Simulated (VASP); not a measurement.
# LiGa (Fd-3m) in VASP: relaxation of cell and atoms with PBEsol

Aim: the relaxation of cell and atoms of LiGa with PBEsol.

All numbers are computed with VASP 6.6.1; they aren't measurements. Logs are shortened: lines on timing, memory, paths and dates and some standing lists are left out, and cuts for length are marked.

## (1) The cell of the first run

The structure is cubic, space group Fd-3m (No. 227). Conventional cell: a = 6.169 Å, b = 6.169 Å, c = 6.169 Å, α = 90.00°, β = 90.00°, γ = 90.00°. Within 3.5 Å of Li (site symmetry -43m) lie 10 Ga at 2.67 to 3.08 Å and 4 Li at 2.67 Å. Within 3.5 Å of Ga (site symmetry -43m) lie 10 Li at 2.67 to 3.08 Å and 4 Ga at 2.67 Å.

## (2) Relaxation of cell and atoms, PBEsol

INCAR reads:

```
ALGO = Normal
EDIFF = 1E-7
EDIFFG = -0.005
ENCUT = 600
GGA = PS
IBRION = 2
ISIF = 3
ISMEAR = 0
LASPH = T
LCHARG = F
LREAL = F
LWAVE = F
NELM = 60
NSW = 100
PREC = Accurate
SIGMA = 0.1
```

KPOINTS reads:

```
k-points
0
Gamma
  12 12 12
```

POSCAR reads:

```
LiGa
1.0
    0.0000000000      3.0845000000      3.0845000000
    3.0845000000      0.0000000000      3.0845000000
    3.0845000000      3.0845000000      0.0000000000
Li Ga
2 2
Direct
    0.0000000000      0.0000000000      0.0000000000
    0.2500000000      0.2500000000      0.2500000000
    0.5000000000      0.5000000000      0.5000000000
    0.7500000000      0.7500000000      0.7500000000
```

Potentials or basis: VASP PAW PBE potentials, release 64 (Li_sv, Ga_d).

On the command line:

```sh
> cat potpaw_PBE.64/Li_sv/POTCAR potpaw_PBE.64/Ga_d/POTCAR > POTCAR
> mpirun -np 1 vasp_std > vasp.out
```

OUTCAR:

```text
EDIFF = 1E-7
   EDIFFG = -0.005
   ENCUT = 600
   GGA = PS
   IBRION = 2
   ISIF = 3
   ISMEAR = 0
   LASPH = T
   LREAL = F
   NELM = 60
   NSW = 100
   PREC = Accurate

 ion  position               nearest neighbor table
   1  0.000  0.000  0.000-   4 2.67   4 2.67   4 2.67   4 2.67
   2  0.250  0.250  0.250-   3 2.67   3 2.67   3 2.67   3 2.67
   3  0.500  0.500  0.500-   2 2.67   2 2.67   2 2.67   4 2.67   4 2.67   4 2.67   4 2.67   2 2.67

   4  0.750  0.750  0.750-   3 2.67   3 2.67   3 2.67   1 2.67   1 2.67   1 2.67   3 2.67   1 2.67

  LATTYP: Found a face centered cubic cell.
 ALAT       =     6.1690000000

  Lattice vectors:

 A1 = (   0.0000000000,   3.0845000000,   3.0845000000)
 A2 = (   3.0845000000,   0.0000000000,   3.0845000000)
 A3 = (   3.0845000000,   3.0845000000,   0.0000000000)

Analysis of symmetry for initial positions (statically):
=====================================================================
 Subroutine PRICEL returns:
 Original cell was already a primitive cell.

 Routine SETGRP: Setting up the symmetry group for a
 face centered cubic supercell.

 Subroutine GETGRP returns: Found 48 space group operations
 (whereof 24 operations were pure point group operations)
 out of a pool of 48 trial point group operations.

The static configuration has the point symmetry T_d .
 The point group associated with its full space group is O_h .

Analysis of symmetry for dynamics (positions and initial velocities):
=====================================================================
 Subroutine PRICEL returns:
 Original cell was already a primitive cell.

 Routine SETGRP: Setting up the symmetry group for a
 face centered cubic supercell.

 Subroutine GETGRP returns: Found 48 space group operations
 (whereof 24 operations were pure point group operations)
 out of a pool of 48 trial point group operations.

The dynamic configuration has the point symmetry T_d .
 The point group associated with its full space group is O_h .

 Subroutine INISYM returns: Found 48 space group operations
 (whereof 24 operations are pure point group operations),
 and found     1 'primitive' translations

----------------------------------------------------------------------------------------

                                     Primitive cell

  volume of cell :      58.6927

  direct lattice vectors                    reciprocal lattice vectors
     0.000000000  3.084500000  3.084500000    -0.162100827  0.162100827  0.162100827
     3.084500000  0.000000000  3.084500000     0.162100827 -0.162100827  0.162100827
     3.084500000  3.084500000  0.000000000     0.162100827  0.162100827 -0.162100827

  length of vectors
     4.362141733  4.362141733  4.362141733     0.280766868  0.280766868  0.280766868

  position of ions in fractional coordinates (direct lattice)
     0.000000000  0.000000000  0.000000000
     0.250000000  0.250000000  0.250000000
     0.500000000  0.500000000  0.500000000
     0.750000000  0.750000000  0.750000000

  ion indices of the primitive-cell ions
   primitive index   ion index
                 1           1
                 2           2
                 3           3
                 4           4

----------------------------------------------------------------------------------------

 KPOINTS: k-points

Automatic generation of k-mesh.
 Grid dimensions read from file:
 generate k-points for:   12   12   12

 Generating k-lattice:

  Cartesian coordinates                     Fractional coordinates (reciprocal lattice)
    -0.013508402  0.013508402  0.013508402     0.083333333  0.000000000  0.000000000
     0.013508402 -0.013508402  0.013508402     0.000000000  0.083333333  0.000000000
     0.013508402  0.013508402 -0.013508402     0.000000000  0.000000000  0.083333333

  Length of vectors
     0.023397239  0.023397239  0.023397239

  Shift w.r.t. Gamma in fractional coordinates (k-lattice)
     0.000000000  0.000000000  0.000000000

 Subroutine IBZKPT returns following result:
 ===========================================

 Found     72 irreducible k-points:

 Following reciprocal coordinates:
            Coordinates               Weight
  0.000000  0.000000  0.000000      1.000000
  0.083333  0.000000  0.000000      8.000000
  0.166667  0.000000  0.000000      8.000000
  0.250000  0.000000  0.000000      8.000000
  0.333333  0.000000  0.000000      8.000000
  0.416667  0.000000  0.000000      8.000000
[... 16 lines left out ...]
  0.500000  0.166667  0.000000     24.000000
 -0.416667  0.166667  0.000000     24.000000
 [... further k-points ...]
   k-points           NKPTS =     72   k-points in BZ     NKDIM =     72   number of bands    NBANDS=     20
   number of dos      NEDOS =    301   number of ions     NIONS =      4
   total plane-waves  NPLWV =  46656
   dimension x,y,z NGX =    36 NGY =   36 NGZ =   36
   dimension x,y,z NGXF=    72 NGYF=   72 NGZF=   72
   ions per type =               2   2
   NGX,Y,Z   is equivalent  to a cutoff of  13.72, 13.72, 13.72 a.u.
   NGXF,Y,Z  is equivalent  to a cutoff of  27.44, 27.44, 27.44 a.u.
 SYSTEM =  unknown system
   PREC   = accura    normal or accurate (medium, high low for compatibility)
   ISTART =      0    job   : 0-new  1-cont  2-samecut
   ICHARG =      2    charge: 1-file 2-atom 10-const
   ISPIN  =      1    spin polarized calculation?
   LNONCOLLINEAR =      F non collinear calculations
   LSORBIT =      F    spin-orbit coupling
   LASPH  =      T    aspherical Exc in radial PAW
   ENCUT  =  600.0 eV  44.10 Ry    6.64 a.u.   8.71  8.71  8.71*2*pi/ulx,y,z
   NELM   =     60;   NELMIN=  2; NELMDL= -5     # of ELM steps
   EDIFF  = 0.1E-06   stopping-criterion for ELM
   LREAL  =      F    real-space projection
   EDIFFG = -.5E-02   stopping-criterion for IOM
   NSW    =    100    number of steps for IOM
   IBRION =      2    ionic relax: 0-MD 1-quasi-New 2-CG
   NFREE  =      1    steps in history (QN), initial steepest desc. (CG)
   ISIF   =      3    stress and relaxation
   ISYM   =      2    0-nonsym 1-usesym 2-fastsym
   POTIM  = 0.5000    time-step for ionic-motion
   TEBEG  =    0.0;   TEEND  =   0.0 temperature during run
   PSTRESS=    0.0 pullay stress
   NELECT =      32.0000    total number of electrons
   NUPDOWN=      -1.0000    fix difference up-down
   EMIN   =  10.00;   EMAX   =-10.00  energy-range for DOS
   EFERMI =   0.00;   METHOD = LEGACY
   ISMEAR =     0;   SIGMA  =   0.10  broadening in eV -4-tet -1-fermi 0-gaus
   EFERMI_NEDOS =   21; number of points for ismear=-14 and -15
   IALGO  =     38    algorithm
   IMIX   =      4    mixing-type and parameters
     AMIX     =   0.40;   BMIX     =  1.00
     AMIX_MAG =   1.60;   BMIX_MAG =  1.00
  volume/ion in A,a.u.               =      14.67        99.02
  Fermi-wavevector in a.u.,A,eV,Ry     =   1.337406  2.527332 24.336139  1.788656
  Thomas-Fermi vector in A             =   2.465957
   LORBIT       =      0    0 simple, 1 ext, 2 COOP (PROOUT), +10 PAW based schemes
   GGA     = PS    functional components
   LHFCALC =     F    Hartree Fock is set to
   AEXX    =    0.0000 exact exchange contribution
   IVDW    =     0    specifies the selected vdW correction
   LEPSILON=     F    determine dielectric tensor
   LRPA    =     F    only Hartree local field effects (RPA)
 conjugate gradient relaxation of ions
 non-spin polarized calculation
 Gauss-broadening in eV      SIGMA  =   0.10
  energy-cutoff  :      600.00
  volume of cell :       58.69
 maximum number of plane-waves:      1980
   NGX = 17   NGY = 17   NGZ = 17

--------------------------------------- Ionic step        1  -------------------------------------------

 number of electron      32.0000002 magnetization

 Free energy of the ion-electron system (eV)
  ---------------------------------------------------
  ext. energy  EPLUGINS =         0.00000000
  ---------------------------------------------------
  free energy    TOTEN  =       -12.00919208 eV

  energy without entropy =      -12.00513105  energy(sigma->0) =      -12.00716157

------------------------ aborting loop because EDIFF is reached ----------------------------------------

  FORCE on cell =-STRESS in cart. coord.  units (eV):
  Direction    XX          YY          ZZ          XY          YZ          ZX
  --------------------------------------------------------------------------------------
  -------------------------------------------------------------------------------------
  Total       -0.1324207     -0.1324207     -0.1324207      0.0000000      0.0000000     -0.0000000
  in kB       -3.6147822     -3.6147822     -3.6147822      0.0000000      0.0000000     -0.0000000
  external PRESSURE =      -3.6147822 kB  Pullay stress =       0.0000000 kB
[... 61 lines left out ...]
  energy  without entropy=      -12.0055244299  energy(sigma->0) =      -12.00757854

--------------------------------------- Ionic step        3  -------------------------------------------

 number of electron      32.0000006 magnetization

 Free energy of the ion-electron system (eV)
  ---------------------------------------------------
  ext. energy  EPLUGINS =         0.00000000
  ---------------------------------------------------
  free energy    TOTEN  =       -12.00971044 eV

  energy without entropy =      -12.00557470  energy(sigma->0) =      -12.00764257

 E-fermi :   5.5485     XC(G=0): -10.2850

 val. band max:        5.5456133835   @ k =   0.5000   0.4167   0.0000
 cond. band min:       5.5614191114   @ k =  -0.4167   0.4167   0.0000
 fundamental gap:      0.0158057279
 Fermi energy:         5.5484792866

 k-point     1 :       0.0000    0.0000    0.0000
  band No.  band energies     occupation
      1     -41.1640      2.00000
      2     -41.1062      2.00000
      3     -10.0774      2.00000
      4     -10.0774      2.00000
      5     -10.0774      2.00000
      6     -10.0536      2.00000
[... 12 lines left out ...]
     19       6.5106      0.00000
[... 513 lines left out ...]
      4     -10.1102      2.00000
      5     -10.0437      2.00000
      6      -9.9928      2.00000
[... 12 lines left out ...]
     19       8.1676      0.00000
     20      10.8492      0.00000

 [... further k-points ...]

------------------------ aborting loop because EDIFF is reached ----------------------------------------

  FORCE on cell =-STRESS in cart. coord.  units (eV):
  Direction    XX          YY          ZZ          XY          YZ          ZX
  --------------------------------------------------------------------------------------
  -------------------------------------------------------------------------------------
  Total        0.0079275      0.0079275      0.0079275      0.0000000      0.0000000      0.0000000
  in kB        0.2182344      0.2182344      0.2182344      0.0000000      0.0000000      0.0000000
  external PRESSURE =       0.2182344 kB  Pullay stress =       0.0000000 kB
[... 19 lines left out ...]
  FREE ENERGIE OF THE ION-ELECTRON SYSTEM (eV)
  ---------------------------------------------------
  free  energy   TOTEN  =       -12.0097104384 eV

  energy  without entropy=      -12.0055747006  energy(sigma->0) =      -12.00764257

 reached required accuracy - stopping structural energy minimisation
```

It took 3.3 min on 1 thread of Intel Xeon Platinum 8124M at 3.00GHz (Skylake/Cascade Lake), shared host; peak memory 0.27 GiB.

Results:

- Free energy: -12.0097 eV
- Relaxed volume: 14.55 Å³/atom
- Relaxed cell: a = 4.350 Å, b = 4.350 Å, c = 4.350 Å, α = 60.00°, β = 60.00°, γ = 60.00°
- Space group after relaxing (to 0.1 Å): Fd-3m (No. 227)
- Energy gained by relaxing: 0.1 meV/atom
- Ionic steps: 3
- Pressure after relaxing: 0.0 GPa
- Band gap on the k mesh: zero (bands 16 and 17 overlap by 0.50 eV)

Step by step:
```csv
step,energy change (eV),largest force (eV/Å),pressure (GPa),volume (Å³)
1,0.0000,0.0000,-0.36,58.69
2,-0.0004,0.0000,-0.15,58.41
3,-0.0005,0.0000,0.02,58.20
```

Final structure:
```yaml
crystal:
  lattice:
    - [0.00000, 3.07585, 3.07585]
    - [3.07585, 0.00000, 3.07585]
    - [3.07585, 3.07585, 0.00000]
  atoms:
    - { symbol: Li, position: [0.00000, 0.00000, 0.00000] }
    - { symbol: Li, position: [0.25000, 0.25000, 0.25000] }
    - { symbol: Ga, position: [0.50000, 0.50000, 0.50000] }
    - { symbol: Ga, position: [0.75000, 0.75000, 0.75000] }
```

Levels at points of the mesh, in eV from the Fermi level:
| k point | band 12 | band 13 | band 14 | band 15 | band 16 | band 17 | band 18 | band 19 | band 20 |
| --- | --- | --- | --- | --- | --- | --- | --- | --- | --- |
| (0.00, 0.00, 0.00) | -15.33 | -10.63 | 0.43 | 0.43 | 0.43 | 0.64 | 0.96 | 0.96 | 0.96 |
| (0.50, 0.00, 0.00) | -15.32 | -8.94 | -6.44 | -1.10 | -1.10 | -0.06 | 0.84 | 0.84 | 4.99 |
| (0.50, 0.50, 0.00) | -15.30 | -7.37 | -7.37 | -3.40 | -3.40 | -0.03 | -0.03 | 7.52 | 7.52 |

Caveat: the cutoff is under 1.25 times the usual one of these potentials, so pressure, stress and relaxed cells hold a basis-set (Pulay) error; the PAW data sets were made with another functional, which shifts forces and pressure a little.
